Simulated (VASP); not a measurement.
# CdSe (Cadmoselite): the relaxed cell at several levels, part 2 of 3

Aim: relax CdSe (Cadmoselite) at several levels and hold each cell against experiment. LASPH is on for some levels and off for others; the table marks which. The start is a cell from a database of measured crystal structures.

VASP 6.6.1, plane waves and PAW; the level of theory is named at each step.

So far. Step 2 (Relaxation with LDA): It ends with a largest force of 0.005 eV/Å and a pressure of 0.01 GPa. The volume lies -2.5 % from that of the database's start, which holds the thermal and zero-point expansion of its experiment. The conventional cell has a = 4.261 and c = 6.966 Å.

The database entry behind the starting cell differs from later determinations by our own check (inner coordinate of an old entry), so it need not match the best structure at ambient conditions.

### Step 3. Relaxation with PBE

This step: PBE; plane waves and PAW (Cd, Se) (VASP 6.6.1).

PBE, the usual starting point, adds the gradient of the density.

Contents of INCAR:

```
SYSTEM = CdSe
PREC = Accurate
ENCUT = 520
EDIFF = 1E-06
NELM = 100
ISMEAR = -1
SIGMA = 0.05
LREAL = .FALSE.
ALGO = Normal
GGA = PE
NBANDS = 24
LORBIT = 11
LWAVE = .FALSE.
LCHARG = .FALSE.
KPAR = 4
IBRION = 2
NSW = 60
ISIF = 3
EDIFFG = -0.01
```

Contents of POSCAR:

```
CdSe
1.0
    4.3000000000      0.0000000000      0.0000000000
   -2.1500000000      3.7239092363      0.0000000000
    0.0000000000      0.0000000000      7.0200000000
Cd Se
2 2
Direct
    0.3333333333      0.6666666667      0.0000000000
    0.6666666667      0.3333333333      0.5000000000
    0.3333333333      0.6666666667      0.3850000000
    0.6666666667      0.3333333333      0.8850000000
```

Contents of KPOINTS:

```
Automatic mesh
0
Gamma
6 6 3
0 0 0
```

PAW data sets: Cd and Se (PBE family, release 64).

The run is started by

```bash
mpirun -np 4 vasp_std
```

The program printed:

```text
[banner, memory and clock lines left out]
running    4 mpi-ranks, on    1 nodes
 distrk:  each k-point on    1 cores,    4 groups
 distr:  one band on    1 cores,    1 groups

 POSCAR found type information on POSCAR CdSe
 POSCAR found :  2 types and       4 ions
 LDA part: xc-table for (Slater+PW92), standard interpolation
 POSCAR, INCAR and KPOINTS ok, starting setup
 FFT: planning ... GRIDC
 FFT: planning ... GRID_SOFT
 FFT: planning ... GRID
 WAVECAR not read
 entering main loop
       N       E                     dE             d eps       ncg     rms          rms(c)
DAV:   1     0.238182544687E+03    0.23818E+03   -0.17334E+04   672   0.135E+03
DAV:   2     0.360317430454E-01   -0.23815E+03   -0.23117E+03   760   0.325E+02
DAV:   3    -0.115684068824E+02   -0.11604E+02   -0.11567E+02   856   0.735E+01
DAV:   4    -0.116533379178E+02   -0.84931E-01   -0.84922E-01   720   0.606E+00
DAV:   5    -0.116539982928E+02   -0.66038E-03   -0.66031E-03   864   0.489E-01    0.888E+00
DAV:   6    -0.109318041292E+02    0.72219E+00   -0.14605E+00   792   0.119E+01    0.696E+00
DAV:   7    -0.108990959807E+02    0.32708E-01   -0.60496E-01   792   0.408E+00    0.259E+00
DAV:   8    -0.108967565016E+02    0.23395E-02   -0.66228E-02   720   0.270E+00    0.389E-01
DAV:   9    -0.108967692248E+02   -0.12723E-04   -0.87843E-03   808   0.114E+00    0.117E-01
DAV:  10    -0.108969048922E+02   -0.13567E-03   -0.97627E-04   744   0.354E-01    0.736E-02
DAV:  11    -0.108969988914E+02   -0.93999E-04   -0.21312E-04   728   0.911E-02    0.216E-02
DAV:  12    -0.108969923901E+02    0.65013E-05   -0.68727E-05   840   0.900E-02    0.101E-02
DAV:  13    -0.108969937699E+02   -0.13798E-05   -0.14405E-05   712   0.368E-02    0.477E-03
DAV:  14    -0.108969939591E+02   -0.18917E-06   -0.10593E-06   608   0.544E-03
   1 F= -.10896994E+02 E0= -.10896982E+02  d E =-.108970E+02
 curvature:   0.00 expect dE= 0.000E+00 dE for cont linesearch  0.000E+00
 trial: gam= 0.00000 g(F)=  0.165E-01 g(S)=  0.217E+00 ort = 0.000E+00 (trialstep = 0.100E+01)
 search vector abs. value=  0.234E+00
 bond charge predicted
       N       E                     dE             d eps       ncg     rms          rms(c)
DAV:   1    -0.132183387042E+02   -0.23213E+01   -0.58109E+01   696   0.760E+01    0.140E+01
DAV:   2    -0.112763589774E+02    0.19420E+01   -0.51615E+00   712   0.272E+01    0.485E+00
DAV:   3    -0.110443111770E+02    0.23205E+00   -0.46148E-01   768   0.565E+00    0.435E+00
DAV:   4    -0.109793179206E+02    0.64993E-01   -0.92458E-02   704   0.196E+00    0.112E+00
DAV:   5    -0.109760360549E+02    0.32819E-02   -0.99447E-03   784   0.830E-01    0.182E-01
DAV:   6    -0.109762521406E+02   -0.21609E-03   -0.11947E-03   744   0.257E-01    0.884E-02
DAV:   7    -0.109763169017E+02   -0.64761E-04   -0.91584E-05   744   0.621E-02    0.172E-02
DAV:   8    -0.109763243406E+02   -0.74389E-05   -0.16376E-05   816   0.435E-02    0.603E-03
DAV:   9    -0.109763280364E+02   -0.36958E-05   -0.47336E-06   616   0.113E-02    0.201E-03
DAV:  10    -0.109763285656E+02   -0.52918E-06   -0.35376E-07   568   0.348E-03
   2 F= -.10976329E+02 E0= -.10976254E+02  d E =-.793346E-01
[...]
3 F= -.10983007E+02 E0= -.10982957E+02  d E =-.860129E-01
[...]
4 F= -.10982969E+02 E0= -.10982921E+02  d E =-.859754E-01
[...]
5 F= -.10984314E+02 E0= -.10984267E+02  d E =-.134514E-02
[...]
6 F= -.10985223E+02 E0= -.10985177E+02  d E =-.225367E-02
[...]
7 F= -.10986277E+02 E0= -.10986228E+02  d E =-.105381E-02
[...]
8 F= -.10986895E+02 E0= -.10986841E+02  d E =-.167215E-02
 curvature:  -1.81 expect dE=-0.986E-03 dE for cont linesearch -0.155E-06
 trial: gam= 0.48549 g(F)=  0.110E-05 g(S)=  0.542E-03 ort = 0.140E-04 (trialstep = 0.119E+01)
 search vector abs. value=  0.109E-02
 bond charge predicted
       N       E                     dE             d eps       ncg     rms          rms(c)
DAV:   1    -0.109931531517E+02   -0.62587E-02   -0.29599E-01   672   0.405E+00    0.518E-01
DAV:   2    -0.109883319356E+02    0.48212E-02   -0.12662E-02   784   0.122E+00    0.205E-01
DAV:   3    -0.109874151877E+02    0.91675E-03   -0.15594E-03   744   0.293E-01    0.149E-01
DAV:   4    -0.109871940349E+02    0.22115E-03   -0.33963E-04   824   0.142E-01    0.287E-02
DAV:   5    -0.109871897302E+02    0.43047E-05   -0.59628E-05   736   0.757E-02    0.147E-02
DAV:   6    -0.109871907360E+02   -0.10058E-05   -0.66735E-06   776   0.248E-02    0.625E-03
DAV:   7    -0.109871908408E+02   -0.10485E-06   -0.28784E-07   440   0.279E-03
   9 F= -.10987191E+02 E0= -.10987139E+02  d E =-.295698E-03
 trial-energy change:   -0.000296  1 .order   -0.000291   -0.000657    0.000075
 step:   1.0761(harm=  1.0722)  dis= 0.00205  next Energy=   -10.987195 (dE=-0.299E-03)
 reached required accuracy - stopping structural energy minimisation
```

The job ended after 33 s (4 MPI ranks of Intel Xeon 6975P-C (Granite Rapids), shared host; peak memory 0.97 GiB).

Parts of OUTCAR (step 3):

```text
 Found     14 irreducible k-points:

   NELECT =      36.0000    total number of electrons

 E-fermi :   0.7674

 k-point     1 :       0.0000    0.0000    0.0000
  band No.  band energies     occupation
    ...
     14      -0.2016      2.00000
     15      -0.2016      2.00000
     16       0.4361      1.99735
     17       0.4777      1.99392
     18       0.4777      1.99392
     19       1.0051      0.01706
     20       2.6109      0.00000
     21       6.3280      0.00000
     22       6.3280      0.00000
     23       6.5943      0.00000
    ...

 k-point     2 :       0.1667   -0.0000    0.0000
  band No.  band energies     occupation
    ...
     14      -1.1652      2.00000
     15      -0.8743      2.00000
     16      -0.4868      2.00000
     17       0.2540      1.99993
     18       0.3053      1.99981
     19       2.3127      0.00000
     20       3.5198      0.00000
     21       5.7207      0.00000
     22       6.6645      0.00000
     23       6.6685      0.00000
    ...

  Total        0.0240113      0.0240113     -0.0145029      0.0000000      0.0000000      0.0000000
  in kB        0.3214095      0.3214095     -0.1941324      0.0000000      0.0000000      0.0000000
  external PRESSURE =       0.1495622 kB  Pullay stress =       0.0000000 kB

  energy-cutoff  :      520.00
  volume of cell :      119.69
      direct lattice vectors                 reciprocal lattice vectors
     4.390860894  0.000000000  0.000000000     0.227745771  0.131489082 -0.000000000
    -2.195430447  3.802597079 -0.000000000     0.000000000  0.262978164 -0.000000000
     0.000000000  0.000000000  7.168662487    -0.000000000 -0.000000000  0.139496036

 POSITION                                       TOTAL-FORCE (eV/Angst)
 -----------------------------------------------------------------------------------
     -0.00000      2.53506      0.03260         0.000000      0.000000      0.006772
      2.19543      1.26753      3.61693         0.000000      0.000000      0.006772
     -0.00000      2.53506      2.72733        -0.000000     -0.000000     -0.006772
      2.19543      1.26753      6.31167        -0.000000     -0.000000     -0.006772
 -----------------------------------------------------------------------------------
    total drift:                               -0.000000     -0.000000     -0.000713

  FREE ENERGIE OF THE ION-ELECTRON SYSTEM (eV)
  ---------------------------------------------------
  free  energy   TOTEN  =       -10.9871908408 eV

  energy  without entropy=      -10.9870867059  energy(sigma->0) =      -10.98713877

 total charge
# of ion       s       p       d       tot
------------------------------------------
    1        0.434   0.281   9.555  10.270
    2        0.434   0.281   9.555  10.270
    3        1.445   2.368   0.018   3.832
    4        1.445   2.368   0.018   3.832
--------------------------------------------------
tot          3.759   5.299  19.146  28.203

[... 9 parts as in an earlier step ...]

[... 5 further parts left out ...]
```

CONTCAR:

```
CdSe
   1.00000000000000
     4.3908608939403084    0.0000000000000000    0.0000000000000000
    -2.1954304469701542    3.8025970786645660   -0.0000000000000000
     0.0000000000000000    0.0000000000000000    7.1686624866500264
  Cd              Se
     2     2
Direct
     0.3333333332999970    0.6666666667000030    0.0045477159493719
     0.6666666667000030    0.3333333332999970    0.5045477159493720
     0.3333333332999970    0.6666666667000030    0.3804522840506261
     0.6666666667000030    0.3333333332999970    0.8804522840506260
```

Relaxation path:

```tsv
step	energy less that of the first step (eV)	largest force (eV/Å)	pressure (GPa)	volume (Å³)
1	0.0000	0.2922	3.35	112.41
2	-0.0793	0.0483	-0.90	122.22
3	-0.0860	0.0927	-0.09	119.91
4	-0.0860	0.0959	-0.01	119.75
5	-0.0873	0.0652	0.04	119.59
6	-0.0882	0.0134	0.14	119.33
7	-0.0893	0.0094	0.02	119.63
8	-0.0899	0.0024	-0.15	120.08
9	-0.0902	0.0068	0.01	119.69
```

```tsv
conventional cell, symmetrised	before	after	change
a (Å)	4.300	4.391	+2.1 %
b (Å)	4.300	4.391	+2.1 %
c (Å)	7.020	7.169	+2.1 %
volume (Å³/atom)	28.10	29.92	+6.5 %
```

The atoms that moved most (Å, as changes of fractional coordinates times the final cell):

```tsv
atom	dx	dy	dz	length
Cd2	0.000	0.000	0.033	0.033
Se3	0.000	0.000	-0.033	0.033
Se4	0.000	0.000	-0.033	0.033
Cd1	0.000	0.000	0.033	0.033
```

Final coordinates:

```cif
data_structure
_symmetry_space_group_name_H-M 'P 1'
_symmetry_Int_Tables_number 1
_cell_length_a 4.3909
_cell_length_b 4.3909
_cell_length_c 7.1687
_cell_angle_alpha 90.000
_cell_angle_beta 90.000
_cell_angle_gamma 120.000
_cell_volume 119.69
loop_
_atom_site_label
_atom_site_type_symbol
_atom_site_fract_x
_atom_site_fract_y
_atom_site_fract_z
_atom_site_occupancy
Cd1 Cd 0.33333 0.66667 0.00455 1
Cd2 Cd 0.66667 0.33333 0.50455 1
Se3 Se 0.33333 0.66667 0.38045 1
Se4 Se 0.66667 0.33333 0.88045 1
```

Numbers from this step:

| Item | Value |
| --- | --- |
| free energy (TOTEN) | -10.99 eV |
| energy at zero smearing | -10.99 eV |
| Fermi energy | 0.7674 eV |
| pressure | 0.01496 GPa |
| SCF cycles over all ionic steps | 68 |
| gap on the k-mesh | 0.5274 eV |
| least direct gap on the k-mesh | 0.5274 eV |

It ends at 29.92 Å³/atom, +6.5 % from the start, with 0.01 GPa left. The conventional cell has a = 4.391 and c = 7.169 Å.

### Step 4. Relaxation with r2SCAN

This step: r2SCAN; plane waves and PAW (Cd, Se) (VASP 6.6.1).

r2SCAN adds the kinetic-energy density, costs more than a GGA and is run with LASPH.

INCAR, as its differences from that of step 3:

```diff
@@ -9,3 +9,4 @@
 ALGO = Normal
-GGA = PE
+METAGGA = R2SCAN
+LASPH = .TRUE.
 NBANDS = 24
```

POSCAR is that of step 3.

KPOINTS is that of step 3.

The run is started by

```bash
mpirun -np 4 vasp_std
```

The program printed:

```text
[banner, memory and clock lines left out]
running    4 mpi-ranks, on    1 nodes
[...]
[... a notice as in an earlier step ...]

 LDA part: xc-table for (None), standard interpolation
 POSCAR, INCAR and KPOINTS ok, starting setup
[...]
entering main loop
       N       E                     dE             d eps       ncg     rms          rms(c)
DAV:   1     0.175187008035E+03    0.17519E+03   -0.17665E+04   672   0.138E+03
DAV:   2    -0.692484998490E+02   -0.24444E+03   -0.23686E+03   752   0.331E+02
DAV:   3    -0.814394678406E+02   -0.12191E+02   -0.12147E+02   856   0.761E+01
DAV:   4    -0.815258724356E+02   -0.86405E-01   -0.86394E-01   720   0.625E+00
[...]
DAV:  12    -0.717892621420E+02   -0.20606E-04   -0.10768E-04   824   0.105E-01    0.426E-02
DAV:  13    -0.717892597726E+02    0.23694E-05   -0.48896E-05   720   0.693E-02    0.486E-03
DAV:  14    -0.717892605104E+02   -0.73777E-06   -0.93181E-07   600   0.834E-03
   1 F= -.71789261E+02 E0= -.71789260E+02  d E =-.717893E+02
[... from here on, the cycles between the ionic steps are left out ...]
   2 F= -.71820726E+02 E0= -.71820726E+02  d E =-.314657E-01
   3 F= -.71823978E+02 E0= -.71823977E+02  d E =-.347173E-01
   4 F= -.71825689E+02 E0= -.71825688E+02  d E =-.171079E-02
   5 F= -.71825902E+02 E0= -.71825901E+02  d E =-.192395E-02
   6 F= -.71826922E+02 E0= -.71826921E+02  d E =-.101985E-02
   7 F= -.71828246E+02 E0= -.71828246E+02  d E =-.234462E-02
[...]
reached required accuracy - stopping structural energy minimisation
```

It took 92 s on 4 MPI ranks; peak memory 1 GiB.

From OUTCAR (step 4):

```text
  Total       -0.0346828     -0.0346828      0.0121920      0.0000000      0.0000000      0.0000000
  in kB       -0.4786967     -0.4786967      0.1682755      0.0000000      0.0000000      0.0000000
  external PRESSURE =      -0.2630393 kB  Pullay stress =       0.0000000 kB

 POSITION                                       TOTAL-FORCE (eV/Angst)
 -----------------------------------------------------------------------------------
     -0.00000      2.51075      0.03251         0.000000     -0.000000     -0.005675
      2.17438      1.25538      3.57635         0.000000     -0.000000     -0.005675
     -0.00000      2.51075      2.69624        -0.000000      0.000000      0.005675
      2.17438      1.25538      6.24008        -0.000000      0.000000      0.005675
 -----------------------------------------------------------------------------------
    total drift:                               -0.000000      0.000000      0.004122

  FREE ENERGIE OF THE ION-ELECTRON SYSTEM (eV)
  ---------------------------------------------------
  free  energy   TOTEN  =       -71.8282463752 eV

  energy  without entropy=      -71.8282456257  energy(sigma->0) =      -71.82824600

[... 2 parts as in an earlier step ...]

[... 2 further parts left out ...]
[key lines of the parts left out:]
E-fermi :   0.9693
```

The PAW data sets were made with PBE, which is usual practice but a small mismatch for other functionals.

Relaxation path:

```tsv
step	energy less that of the first step (eV)	largest force (eV/Å)	pressure (GPa)	volume (Å³)
1	0.0000	0.2868	1.85	112.41
2	-0.0315	0.0454	-0.74	117.77
3	-0.0347	0.0997	-0.19	116.45
4	-0.0364	0.0509	-0.02	116.05
5	-0.0366	0.0247	0.08	115.84
6	-0.0377	0.0165	0.05	115.90
7	-0.0390	0.0057	-0.03	116.08
```

```tsv
conventional cell, symmetrised	before	after	change
a (Å)	4.300	4.349	+1.1 %
b (Å)	4.300	4.349	+1.1 %
c (Å)	7.020	7.088	+1.0 %
volume (Å³/atom)	28.10	29.02	+3.3 %
```

The atoms that moved most (Å, as changes of fractional coordinates times the final cell):

```tsv
atom	dx	dy	dz	length
Se4	0.000	0.000	-0.033	0.033
Cd2	0.000	0.000	0.033	0.033
Cd1	0.000	0.000	0.033	0.033
Se3	0.000	0.000	-0.033	0.033
```

The relaxed structure:

```cif
data_structure
_symmetry_space_group_name_H-M 'P 1'
_symmetry_Int_Tables_number 1
_cell_length_a 4.3488
_cell_length_b 4.3488
_cell_length_c 7.0877
_cell_angle_alpha 90.000
_cell_angle_beta 90.000
_cell_angle_gamma 120.000
_cell_volume 116.08
loop_
_atom_site_label
_atom_site_type_symbol
_atom_site_fract_x
_atom_site_fract_y
_atom_site_fract_z
_atom_site_occupancy
Cd1 Cd 0.33333 0.66667 0.00459 1
Cd2 Cd 0.66667 0.33333 0.50459 1
Se3 Se 0.33333 0.66667 0.38041 1
Se4 Se 0.66667 0.33333 0.88041 1
```

It ends at 29.02 Å³/atom, +3.3 % from the start, with -0.03 GPa left. The conventional cell has a = 4.349 and c = 7.088 Å.

### Step 5. Relaxation with PBE + D3(BJ)

This step: PBE with D3(BJ); plane waves and PAW (Cd, Se) (VASP 6.6.1).

A dispersion term adds the long-range attraction that semilocal functionals lack. D3 with Becke-Johnson damping keeps a finite attraction at short range.

INCAR, as its differences from that of step 4:

```diff
@@ -9,4 +9,4 @@
 ALGO = Normal
-METAGGA = R2SCAN
-LASPH = .TRUE.
+GGA = PE
+IVDW = 12
 NBANDS = 24
```

POSCAR is that of step 4.

KPOINTS is that of step 4.

The run is started by

```bash
mpirun -np 4 vasp_std
```

The program printed:

```text
[... set-up lines as in an earlier step ...]
 entering main loop
       N       E                     dE             d eps       ncg     rms          rms(c)
[... 14 cycles as in an earlier step ...]
   1 F= -.12172826E+02 E0= -.12172814E+02  d E =-.121728E+02
[... from here on, the cycles between the ionic steps are left out ...]
   2 F= -.12197192E+02 E0= -.12197166E+02  d E =-.243666E-01
   3 F= -.12198255E+02 E0= -.12198232E+02  d E =-.254291E-01
   4 F= -.12199749E+02 E0= -.12199727E+02  d E =-.149401E-02
   5 F= -.12200020E+02 E0= -.12199999E+02  d E =-.176532E-02
   6 F= -.12201289E+02 E0= -.12201268E+02  d E =-.126884E-02
   7 F= -.12202701E+02 E0= -.12202677E+02  d E =-.268060E-02
[...]
reached required accuracy - stopping structural energy minimisation
```

Run time: 25 s. Hardware: 4 MPI ranks; peak memory 1 GiB; 98 s of CPU time.

From OUTCAR (step 5):

```text
 Edisp (eV)   -1.24605

 Edisp (eV)   -1.24434

  Total       0.01134     0.01134     0.01775     0.00000    -0.00000     0.00000
  in kB       0.15813     0.15813     0.24741     0.00000    -0.00000     0.00000
  external pressure =        0.19 kB  Pullay stress =        0.00 kB

 POSITION                                       TOTAL-FORCE (eV/Angst)
 -----------------------------------------------------------------------------------
     -0.00000      2.49981      0.03504        -0.000000     -0.000000     -0.003066
      2.16490      1.24991      3.57413        -0.000000     -0.000000     -0.003066
     -0.00000      2.49981      2.69006         0.000000      0.000000      0.003066
      2.16490      1.24991      6.22915         0.000000      0.000000      0.003066
 -----------------------------------------------------------------------------------
    total drift:                               -0.000000     -0.000000      0.000938

  FREE ENERGIE OF THE ION-ELECTRON SYSTEM (eV)
  ---------------------------------------------------
  free  energy   TOTEN  =       -12.2027007888 eV

  energy  without entropy=      -12.2026529798  energy(sigma->0) =      -12.20267688

[... 2 parts as in an earlier step ...]

[... 2 further parts left out ...]
[key lines of the parts left out:]
E-fermi :   1.1170
```

The steps of the relaxation:

```tsv
step	energy less that of the first step (eV)	largest force (eV/Å)	pressure (GPa)	volume (Å³)
1	0.0000	0.2941	1.27	112.41
2	-0.0244	0.0453	-0.46	116.07
3	-0.0254	0.0872	-0.20	115.43
4	-0.0269	0.0471	-0.01	114.99
5	-0.0272	0.0199	0.12	114.71
6	-0.0285	0.0141	0.10	114.77
7	-0.0299	0.0031	0.02	114.92
```

```tsv
conventional cell, symmetrised	before	after	change
a (Å)	4.300	4.330	+0.7 %
b (Å)	4.300	4.330	+0.7 %
c (Å)	7.020	7.078	+0.8 %
volume (Å³/atom)	28.10	28.73	+2.2 %
```

The atoms that moved most (Å, as changes of fractional coordinates times the final cell):

```tsv
atom	dx	dy	dz	length
Se3	0.000	0.000	-0.035	0.035
Cd1	0.000	0.000	0.035	0.035
Cd2	0.000	0.000	0.035	0.035
Se4	0.000	0.000	-0.035	0.035
```

Final coordinates:

```xyz
4
Lattice="4.3298 0.0000 0.0000 -2.1649 3.7497 0.0000 0.0000 0.0000 7.0782" Properties=species:S:1:pos:R:3 pbc="T T T"
Cd    0.0000    2.4998    0.0350
Cd    2.1649    1.2499    3.5741
Se    0.0000    2.4998    2.6901
Se    2.1649    1.2499    6.2292
```

It ends at 28.73 Å³/atom, +2.2 % from the start, with 0.02 GPa left. The conventional cell has a = 4.330 and c = 7.078 Å. Against plain PBE, the dispersion term moves a by -1.4 % and c by -1.3 %.

[end of part 2 of 3]

[Lines on the potential files, build, host, timing and source positions are cut from VASP's logs without a mark.]

[Logs are printed without paths, hosts, clocks, repeated set-up lines and the standing remarks that a program may print on its own settings, such as how far it seeks lower states.]

[Hosts, paths, dates, database ids (printed as entryN), source tags and the programs' standing remarks are cut or masked in the printed files.]

[A measured line is paired with the nearest computed mode of its activity, which favours agreement.]

[In band tables of VASP the shares of atoms and orbitals are scaled to a sum of 1 inside the atoms' spheres.]
